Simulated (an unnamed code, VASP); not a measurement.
## MgPd (Pm-3m) in two plane-wave programs

Wanted: the spread between two codes on one cell, functional and k mesh. The cell is taken from a series of runs on this material, whose earlier steps may have relaxed, scaled, displaced or heated it; both programs get it as it stands.

Program: the unnamed code. Level of theory: plane waves, with VASP 6.6.1 beside it; r2SCAN. Results are calculated unless marked as measured.

### 1. Starting point

It takes space group Pm-3m (No. 221, cubic). Conventional cell: a = 3.155 Å, b = 3.155 Å, c = 3.155 Å, α = 90.00°, β = 90.00°, γ = 90.00°. Mg has 8 Pd at 2.73 Å nearest. Nearest to Pd lie 8 Mg at 2.73 Å. Farther neighbours are not listed.

### 2. The unnamed code: relaxation of cell and atoms, r2SCAN

The unnamed code runs on its default PAW (the set named soft_2) files.

The relaxed volume is the usual yardstick between codes: in a stiff, nearly cubic crystal its relative difference is about their pressure difference at one cell divided by the bulk modulus.

Input file input.yaml:

```yaml
crystal:
  lattice:
    - [3.1553839, 0.0, 0.0]
    - [0.0, 3.1553839, 0.0]
    - [0.0, 0.0, 3.1553839]
  atoms:
    - { symbol: Mg, position: [0.0, 0.0, 0.0] }
    - { symbol: Pd, position: [0.5, 0.5, 0.5] }
basis:
  ecutwfc: 500
  xc_grid: 2
hamiltonian:
  xc: r2scan
kpoints:
  mp_grid: { grid: [12, 12, 12] }
scf:
  occupations: { method: fermi_dirac, width: 0.05 }
  max_iter: 150
output:
  forces: true
  stress: true
relax:
  f_tol: 0.01
  max_steps: 60
  cell: {}
checkpoint:
  write: "../r2scan.run"
  compress: false
  write_wavefunctions: false
  write_every: 100000
```

Command:

```bash
> dft run input.yaml --threads 1 --pin off --max-ram 2355MiB --backend cpu --events-out ev --progress --plain --runs-dir out
```

Numbers of over 12 decimals in the logs are rounded to 6 here.

The program printed:

```text
Engine: dft, aarch64-unknown-linux-gnu
Pseudopotentials: kind: paw
Pseudopotential: Mg, paw, valence charge 10, recommended cutoff 500 eV (meta_gga), Mg.paw
Pseudopotential: Pd, paw, valence charge 18, recommended cutoff 500 eV (meta_gga), Pd.paw
Functional definition: r2SCAN
  parameter k0 = 0.174
  parameter k1 = 0.065
  parameter a1 = 4.9479
  exchange = r2scan_x(k0 = k0, k1 = k1, a1 = a1)
  correlation = r2scan_c
Crystal: 2 atoms, lattice volume = 31.416 Å³
Basis set: ecut = 500 eV, 799 PW (Γ), exchange–correlation on 48×48×48 points (8 copies of the dense FFT grid, shifted against one another)
Bands: 18, of which v1, the nominal top of the filled ones, is band 14 counted from 1 (13 counted from 0)
Symmetry: 48 space group operations
Space group: Pm-3m (ITA 221), of the structure as read, at distance tolerance 3.2e-5 Å
k-points: 84 of 1728
Non-local potential: Mg, projectors of the file, l = 0: 3, l = 1: 2, l = 2: 1
Non-local potential: Pd, projectors of the file, l = 0: 2, l = 1: 2, l = 2: 2, l = 3: 1
PAW form: soft (Blöchl's): semilocal exchange-correlation on the pseudo side does not see the compensation charge
PAW frozen core: Mg, regenerated for the run's functional (the file was generated under x = pbe(κ = 0.804, μ = 0.219515), c = pbe(β = 0.066725))
PAW frozen core: Pd, regenerated for the run's functional (the file was generated under x = pbe(κ = 0.804, μ = 0.219515), c = pbe(β = 0.066725))
PAW one-centre angular grid: Mg, 302 points (default); XC on 224 Gauss nodes
PAW one-centre angular grid: Pd, 590 points (default); XC on 160 Gauss nodes
Initial density: superposition of atomic densities (neutral atoms: chi_scale 0, normalization atom), corrected by the library's trained network
Initial wavefunctions: pseudopotential atomic-orbital guess
Functional: x = r2scan, c = r2scan; τ floored in thin density (d = 2e-4 eV/Å³)
SCF iter   1: F=—  HF=-8913.571833 eV  |F-HF|=—  |Δ(HF+E_count)|=         —  Δρ=1.16e-2  dr2=2.74e-2  dr2_τ=9.17e-3  ethr=1.77e-3  ⟨swp⟩=5.5  Hψ=7009  notcnv=0
preconditioner: auto → none  [metal: Δε(μ)=0.055 eV  Ē_g=9.905 eV  σ=0.050 eV  W_gap=0.27  n_scr=6 (ndim 8)  ℏωp=22.9 eV  f_vac=0.000  D(μ)=0.75/eV (n_scr^D=6)  sad-step TF]
SCF iter   2: F=—  HF=-8913.599675 eV  |F-HF|=—  |Δ(HF+E_count)|=   2.78e-2  Δρ=5.81e-3  dr2=5.76e-3  dr2_τ=4.19e-4  ethr=9.80e-5  ⟨swp⟩=2.0  Hψ=3250  notcnv=0  defer=7
SCF iter   3: F=—  HF=-8913.598920 eV  |F-HF|=—  |Δ(HF+E_count)|=   7.54e-4  Δρ=1.78e-3  dr2=1.25e-3  dr2_τ=8.92e-5  ethr=2.06e-5  ⟨swp⟩=2.7  Hψ=2807  notcnv=0  defer=7
SCF iter   4: F=—  HF=-8913.598858 eV  |F-HF|=—  |Δ(HF+E_count)|=   6.21e-5  Δρ=1.26e-3  dr2=6.20e-4  dr2_τ=4.53e-5  ethr=4.45e-6  ⟨swp⟩=2.0  Hψ=2001  notcnv=0  defer=7
SCF iter   5: F=—  HF=-8913.598761 eV  |F-HF|=—  |Δ(HF+E_count)|=   9.73e-5  Δρ=5.21e-4  dr2=1.02e-4  dr2_τ=1.15e-6  ethr=2.21e-6  ⟨swp⟩=1.1  Hψ=1520  notcnv=0  defer=7
SCF iter   6: F=—  HF=-8913.598746 eV  |F-HF|=—  |Δ(HF+E_count)|=   1.54e-5  Δρ=1.04e-4  dr2=3.94e-6  dr2_τ=3.68e-8  ethr=3.64e-7  ⟨swp⟩=2.1  Hψ=1725  notcnv=0  defer=7
SCF iter   7: F=—  HF=-8913.598755 eV  |F-HF|=—  |Δ(HF+E_count)|=   9.65e-6  Δρ=8.98e-6  dr2=2.29e-8  dr2_τ=1.39e-9  ethr=3.57e-10  ⟨swp⟩=3.5  Hψ=6201  notcnv=0
SCF iter   8: F=-8913.598755 eV  HF=-8913.598755 eV  |F-HF|=4.13e-10  |Δ(HF+E_count)|=   4.36e-9  Δρ=1.52e-6  dr2=5.64e-10  dr2_τ=1.07e-10  ethr=8.18e-11  ⟨swp⟩=2.0  Hψ=4767  notcnv=0
SCF 1 converged in 8 iterations: F = -8913.598755 eV  dr2 = 5.64e-10
  greatest PAW one-centre occupation: 1.003 electrons in one spin orbital (limit 2), on the Pd atom at site 1 (counted from 0), in its partial waves of l = 0
relax step   1: F+E_penalty+E_count = -8913.59875515 eV  Δ(F+E_penalty+E_count) = +0.000e0 eV  max|allowed force component| = 1.972e-29 eV/Å  Δτ_max = 0.0000 Å  P = -0.168 GPa  Ω = 31.416 Å³  (8 SCF iters, dr2 threshold 1.00e-7 eV, accepted)
[...]
relax step   2: F+E_penalty+E_count = -8913.59884440 eV  Δ(F+E_penalty+E_count) = -8.925e-5 eV  max|allowed force component| = 8.316e-30 eV/Å  Δτ_max = 0.0000 Å  P = +0.041 GPa  Ω = 31.353 Å³  energy of the carried Pulay correction = +6.400e-5 eV  (6 SCF iters, dr2 threshold 7.08e-8 eV, accepted)
[...]
relax step   3: F+E_penalty+E_count = -8913.59876446 eV  Δ(F+E_penalty+E_count) = +7.994e-5 eV  max|allowed force component| = 1.482e-29 eV/Å  Δτ_max = 0.0000 Å  P = +0.040 GPa  Ω = 31.353 Å³  stress off target by 4.00e-2 GPa  SCF on the basis re-selected at this cell (its energy is not comparable with the rows above)  (5 SCF iters)
basis re-selected at this cell: Δ(F+E_penalty+E_count) = +7.994e-5 eV, ΔP = -0.001 GPa vs the last step (what re-selecting the basis moved, of the pressure what is left beyond the Pulay correction that the steps carried, after the strain that the cell walked since its last selection, with what the two solves' SCF thresholds leave and, on support functions, any second-order correction that the steps lacked; it is no m [...]
SCF converged after 5 iterations
Free energy (F): -8913.598764 eV
Harris-Foulkes:  -8913.598764 eV  (|F-HF|=1.82e-12)
Internal energy: -8913.592718 eV  (E = F + TS)
E sigma→0 (E₀):  -8913.595741 eV
Entropy (-TS):   -0.006046 eV (-3.023 meV/atom)
Fermi energy:    13.675144 eV
--- Per-component energies (eV) ---
  E_band       = -555.810740
  E_kinetic    = 593.192464
  E_local      = -3495.595790  (includes V_loc(G=0)·N_el)
  E_nonlocal   = 312.420054
  E_hartree    = 1339.496145
  E_xc         = -188.528196
  E_vxc        = -274.745934  (∫ρ·V_xc dr)
  E_paw        = -4068.090699  (= ΣΔE_a)
  E_vpaw       = -390.695778  (= ΣTr[D̂ρ^β])
  E_aug_tail   = 0.000103  (compensation charges beyond the density's cutoff)
  E_vtau       = 20.621828  (kinetic-family band-sum trace: ∫τ·v_τ [+ j·A + Jᵃ·Aᵃ] dr)
  E_ewald      = -3406.008504
  E_core_change = -0.478295  (= ΣΔE_core)
  E_smearing   = -0.006046  (= −TS)
  E_closure    = -0.000000  (closes the sum)
  Σ components = -8913.598764   (vs F -8913.598764, Δ=0.00e0)
--- Forces (eV/Å), atoms counted from 1 ---
  atom   1  Mg    -0.00000000     0.00000000     0.00000000
  atom   2  Pd     0.00000000     0.00000000     0.00000000
  max |Σ_I F_I| component: 2.93e-29 eV/Å
--- Stress (GPa, compression-positive) ---
        0.040015      -0.000000       0.000000
        0.000000       0.040015       0.000000
        0.000000       0.000000       0.040015
  P = ⅓ Tr σ = 0.0400 GPa (0.400 kbar)
--- Relaxed structure (2 steps of the walk, 2 accepted, 1 SCFs on fresh bases) ---
  F+E_penalty+E_count = -8913.59876446 eV   max|allowed force component| = 1.482e-29 eV/Å   (the final SCF, on the basis selected at the relaxed cell)
  cell:  # Å, volume = 31.3532 Å³
    - [3.153267, 0, 0.0]
    - [0.0, 3.153267, 0.0]
    - [0.0, 0.0, 3.153267]
  atoms:
    - { symbol: Mg, position: [0, 0, 0.0] }
    - { symbol: Pd, position: [0.5, 0.5, 0.5] }
```

Run time: 12 s. Hardware: 1 thread of Arm Neoverse V2, shared host.

The column dr2 measures how far the density is from self-consistency, as an energy; F and HF (Harris–Foulkes) agree once it is small.

### 3. VASP: relaxation of cell and atoms, r2SCAN

The same cell, functional, mesh and smearing now go to VASP, with its own data sets.

Lines of VASP's logs that name or quote its potential files are left out.

Input file INCAR:

```
SYSTEM = MgPd
PREC = Accurate ; ENCUT = 600
EDIFF = 1E-7 ; ISMEAR = -1
SIGMA = 0.05 ; LREAL = .False.
LASPH = .True. ; NELM = 80
ALGO = Normal ; ISIF = 3
LWAVE = .False. ; LCHARG = .False.
METAGGA = R2SCAN ; LMIXTAU = .True.
IBRION = 2 ; NSW = 80
EDIFFG = -0.01
```

Input file POSCAR:

```
MgPd
1.0
    3.1553839000      0.0000000000      0.0000000000
    0.0000000000      3.1553839000      0.0000000000
    0.0000000000      0.0000000000      3.1553839000
Mg Pd
1 1
Direct
    0.0000000000      0.0000000000      0.0000000000
    0.5000000000      0.5000000000      0.5000000000
```

Input file KPOINTS:

```
Automatic mesh
0
Gamma
  12 12 12
  0 0 0
```

PAW data sets: Mg and Pd (PBE family, release 64).

Command:

```bash
> mpirun -np 1 vasp_std > vasp.out
```

The program printed:

```text
[banner, memory and clock lines left out]
POSCAR found type information on POSCAR MgPd
 POSCAR found :  2 types and       2 ions
|                                                                             |
|                                                                             |
|     You enforced a specific xc type in the INCAR file but a different       |
|     [... a line on the potential file left out ...]
|     I HOPE YOU KNOW WHAT YOU ARE DOING!                                     |
|                                                                             |

 LDA part: xc-table for (None), standard interpolation
 POSCAR, INCAR and KPOINTS ok, starting setup
 FFT: planning ... GRIDC
 FFT: planning ... GRID_SOFT
 FFT: planning ... GRID
 WAVECAR not read
 entering main loop
N       E                     dE             d eps       ncg     rms          rms(c)
DAV:   1     0.291958693214E+02    0.29196E+02   -0.66934E+03  1736   0.125E+03
DAV:   2    -0.307429107469E+02   -0.59939E+02   -0.56196E+02  1772   0.202E+02
DAV:   3    -0.318569640113E+02   -0.11141E+01   -0.11095E+01  2008   0.305E+01
DAV:   4    -0.318634520015E+02   -0.64880E-02   -0.64868E-02  1880   0.242E+00
DAV:   5    -0.318635745907E+02   -0.12259E-03   -0.12259E-03  1914   0.351E-01    0.525E+00
DAV:   6    -0.286168157685E+02    0.32468E+01   -0.54576E+00  1800   0.243E+01    0.247E+00
DAV:   7    -0.285617106443E+02    0.55105E-01   -0.71884E-01  1784   0.769E+00    0.709E-01
DAV:   8    -0.285708064697E+02   -0.90958E-02   -0.14363E-01  1746   0.267E+00    0.719E-01
DAV:   9    -0.285672890850E+02    0.35174E-02   -0.46921E-02  1760   0.216E+00    0.974E-02
DAV:  10    -0.285674527030E+02   -0.16362E-03   -0.43623E-03  1724   0.738E-01    0.617E-02
DAV:  11    -0.285688012159E+02   -0.13485E-02   -0.20746E-03  1716   0.470E-01    0.393E-02
DAV:  12    -0.285691462121E+02   -0.34500E-03   -0.41540E-04  1760   0.171E-01    0.466E-03
DAV:  13    -0.285691487917E+02   -0.25796E-05   -0.81320E-06  1838   0.275E-02    0.220E-03
DAV:  14    -0.285691507976E+02   -0.20059E-05   -0.50464E-06  1774   0.217E-02    0.523E-04
DAV:  15    -0.285691526739E+02   -0.18764E-05   -0.14339E-06  1734   0.134E-02    0.414E-04
DAV:  16    -0.285691527617E+02   -0.87749E-07   -0.96741E-08  1540   0.334E-03
   1 F= -.28569153E+02 E0= -.28566106E+02  d E =-.285692E+02
       N       E                     dE             d eps       ncg     rms          rms(c)
DAV:   1    -0.285763322761E+02   -0.71796E-02   -0.11011E-01  1742   0.366E+00    0.581E-01
DAV:   2    -0.285702080670E+02    0.61242E-02   -0.79419E-02  1790   0.245E+00    0.243E-01
DAV:   3    -0.285692954322E+02    0.91263E-03   -0.63169E-03  1774   0.727E-01    0.487E-02
DAV:   4    -0.285691806829E+02    0.11475E-03   -0.30215E-04  1752   0.113E-01    0.104E-02
DAV:   5    -0.285693002253E+02   -0.11954E-03   -0.95270E-05  1708   0.797E-02    0.293E-03
DAV:   6    -0.285693029964E+02   -0.27712E-05   -0.72981E-06  1722   0.221E-02    0.194E-03
DAV:   7    -0.285693026896E+02    0.30689E-06   -0.30635E-07  1746   0.439E-03    0.210E-03
DAV:   8    -0.285693033319E+02   -0.64234E-06   -0.33814E-07  1678   0.475E-03    0.671E-04
DAV:   9    -0.285693035081E+02   -0.17625E-06   -0.14149E-07  1664   0.350E-03    0.140E-04
DAV:  10    -0.285693035022E+02    0.58984E-08   -0.15101E-09   868   0.347E-04
   2 F= -.28569304E+02 E0= -.28566265E+02  d E =-.150741E-03
       N       E                     dE             d eps       ncg     rms          rms(c)
DAV:   1    -0.285699288478E+02   -0.62534E-03   -0.92410E-03  1738   0.106E+00    0.167E-01
DAV:   2    -0.285694114959E+02    0.51735E-03   -0.64334E-03  1788   0.702E-01    0.683E-02
DAV:   3    -0.285693395803E+02    0.71916E-04   -0.49816E-04  1760   0.203E-01    0.150E-02
DAV:   4    -0.285693261018E+02    0.13479E-04   -0.26624E-05  1738   0.331E-02    0.394E-03
DAV:   5    -0.285693357495E+02   -0.96477E-05   -0.10818E-05  1702   0.265E-02    0.943E-04
DAV:   6    -0.285693364280E+02   -0.67850E-06   -0.11910E-06  1710   0.880E-03    0.621E-04
DAV:   7    -0.285693366007E+02   -0.17274E-06   -0.21704E-08   860   0.144E-03    0.482E-04
DAV:   8    -0.285693366948E+02   -0.94062E-07   -0.18798E-08   858   0.112E-03
   3 F= -.28569337E+02 E0= -.28566296E+02  d E =-.183933E-03
[... lines that VASP prints between these steps are left out, but for these:]
 reached required accuracy - stopping structural energy minimisation
```

From OUTCAR (step 3):

```text
 ion  position               nearest neighbor table
   1  0.000  0.000  0.000-   2 2.73   2 2.73   2 2.73   2 2.73   2 2.73   2 2.73   2 2.73   2 2.73

   2  0.500  0.500  0.500-   1 2.73   1 2.73   1 2.73   1 2.73   1 2.73   1 2.73   1 2.73   1 2.73

----------------------------------------------------------------------------------------

  volume of cell :      31.4164

  direct lattice vectors                    reciprocal lattice vectors
     3.155383900  0.000000000  0.000000000     0.316918648  0.000000000  0.000000000
     0.000000000  3.155383900  0.000000000     0.000000000  0.316918648  0.000000000
     0.000000000  0.000000000  3.155383900     0.000000000  0.000000000  0.316918648

 Following reciprocal coordinates:
            Coordinates               Weight
  0.000000  0.000000  0.000000      1.000000
  0.083333  0.000000  0.000000      6.000000
  0.166667  0.000000  0.000000      6.000000
  0.250000  0.000000  0.000000      6.000000
  0.333333  0.000000  0.000000      6.000000
  0.416667  0.000000  0.000000      6.000000
  0.500000  0.000000  0.000000      3.000000
  0.083333  0.083333  0.000000     12.000000
  0.166667  0.083333  0.000000     24.000000
  0.250000  0.083333  0.000000     24.000000
  0.333333  0.083333  0.000000     24.000000
  0.416667  0.083333  0.000000     24.000000
  0.500000  0.083333  0.000000     12.000000
  0.166667  0.166667  0.000000     12.000000
  0.250000  0.166667  0.000000     24.000000
  0.333333  0.166667  0.000000     24.000000
  0.416667  0.166667  0.000000     24.000000
  0.500000  0.166667  0.000000     12.000000
  0.250000  0.250000  0.000000     12.000000
  0.333333  0.250000  0.000000     24.000000
  0.416667  0.250000  0.000000     24.000000
  0.500000  0.250000  0.000000     12.000000
  0.333333  0.333333  0.000000     12.000000
  0.416667  0.333333  0.000000     24.000000
 [... further k-points ...]
   k-points           NKPTS =     84   k-points in BZ     NKDIM =     84   number of bands    NBANDS=     10
[...]
8      15.8080      0.00000
      9      17.4150      0.00000
     10      17.4150      0.00000

 k-point     7 :       0.5000    0.0000    0.0000
  band No.  band energies     occupation
      1       1.4955      2.00000
      2       2.9015      2.00000
      3       3.2427      2.00000
      4       3.7773      2.00000
      5       3.7773      2.00000
      6       4.6863      2.00000
      7       6.5075      1.99085
      8      15.7141      0.00000
      9      17.8379      0.00000
     10      17.8379      0.00000

 k-point     8 :       0.0833    0.0833    0.0000
  band No.  band energies     occupation
      1      -1.0056      2.00000
      2       2.5646      2.00000
      3       2.5936      2.00000
      4       4.4588      2.00000
      5       4.5229      2.00000
      6       4.5366      2.00000
      7      13.2644      0.00000
      8      13.6485      0.00000
      9      14.7090      0.00000
     10      17.3843      0.00000

 k-point     9 :       0.1667    0.0833    0.0000
  band No.  band energies     occupation
      1      -0.6511      2.00000
      2       2.6379      2.00000
      3       2.7337      2.00000
      4       4.2926      2.00000
      5       4.3681      2.00000
      6       4.5494      2.00000
      7      11.6243      0.00000
      8      13.8952      0.00000
      9      15.1851      0.00000
     10      17.3109      0.00000

 [... further k-points ...]

------------------------ aborting loop because EDIFF is reached ----------------------------------------

  FORCE on cell =-STRESS in cart. coord.  units (eV):
  Direction    XX          YY          ZZ          XY          YZ          ZX
  --------------------------------------------------------------------------------------
  augment    77.44180    77.44180    77.44180     0.00000     0.00000     0.00000
  -------------------------------------------------------------------------------------
  Total        0.0036532      0.0036532      0.0036532     -0.0000000     -0.0000000     -0.0000000
  in kB        0.1871065      0.1871065      0.1871065     -0.0000000     -0.0000000     -0.0000000
  external PRESSURE =       0.1871065 kB  Pullay stress =       0.0000000 kB

 VOLUME and BASIS-vectors are now :
 -----------------------------------------------------------------------------
  energy-cutoff  :      600.00
  volume of cell :       31.28
      direct lattice vectors                 reciprocal lattice vectors
     3.150892355  0.000000000  0.000000000     0.317370410 -0.000000000  0.000000000
     0.000000000  3.150892355 -0.000000000    -0.000000000  0.317370410  0.000000000
    -0.000000000 -0.000000000  3.150892355    -0.000000000  0.000000000  0.317370410

 POSITION                                       TOTAL-FORCE (eV/Angst)
 -----------------------------------------------------------------------------------
      0.00000      0.00000      0.00000        -0.000000      0.000000     -0.000000
      1.57545      1.57545      1.57545         0.000000     -0.000000      0.000000
 -----------------------------------------------------------------------------------
    total drift:                                0.000000      0.000000      0.000000

  FREE ENERGIE OF THE ION-ELECTRON SYSTEM (eV)
  ---------------------------------------------------
  free  energy   TOTEN  =       -28.5693366948 eV

  energy  without entropy=      -28.5632550819  energy(sigma->0) =      -28.56629589

 reached required accuracy - stopping structural energy minimisation

[... 15 further parts left out ...]
```

### 4. Differences

Known differences besides the potentials themselves: VASP keeps PBE cores, the unnamed code makes them for the functional; the data sets hold 28 valence electrons in the unnamed code (on its default PAW (the set named soft_2) files) and 12 in VASP; the cutoff is 500 eV in the unnamed code and 600 eV in VASP; the unnamed code adds a Pulay correction to the stress that steers its cell, VASP none. Total energies have different zeros and are not compared.

Compared:

```tsv
quantity	unnamed code	VASP	difference
volume (Å³)	31.35	31.28	+0.23 %
edge a after relaxation, in the typed setting (Å)	3.153	3.151	+0.08 %
```

### 5. Outcome

```json
{
 "difference in volume (relaxation of cell and atoms, r2SCAN)": "0.23 %"
}
```

What this shows: The difference in volume is 0.23 % (relaxation of cell and atoms, r2SCAN), within the 1.2 % picked in this series as the mark of a large difference, as far as the stopping tolerances let one tell. The data sets hold unlike numbers of valence electrons (28 in the unnamed code and 12 in VASP), so part of the differences may come from the potentials. Such differences can come from data sets, numerical settings and the points named under the comparisons, not from the functional's error against experiment.

[Lines on the potential files, build, host, timing and source positions are cut from VASP's logs without a mark.]

[Logs are printed without paths, hosts, clocks, repeated set-up lines and the standing remarks that a program may print on its own settings, such as how far it seeks lower states.]

[Hosts, paths, dates, database ids (printed as entryN), source tags and the programs' standing remarks are cut or masked in the printed files.]

[VASP runs that did not converge can be left out without a line of their own.]
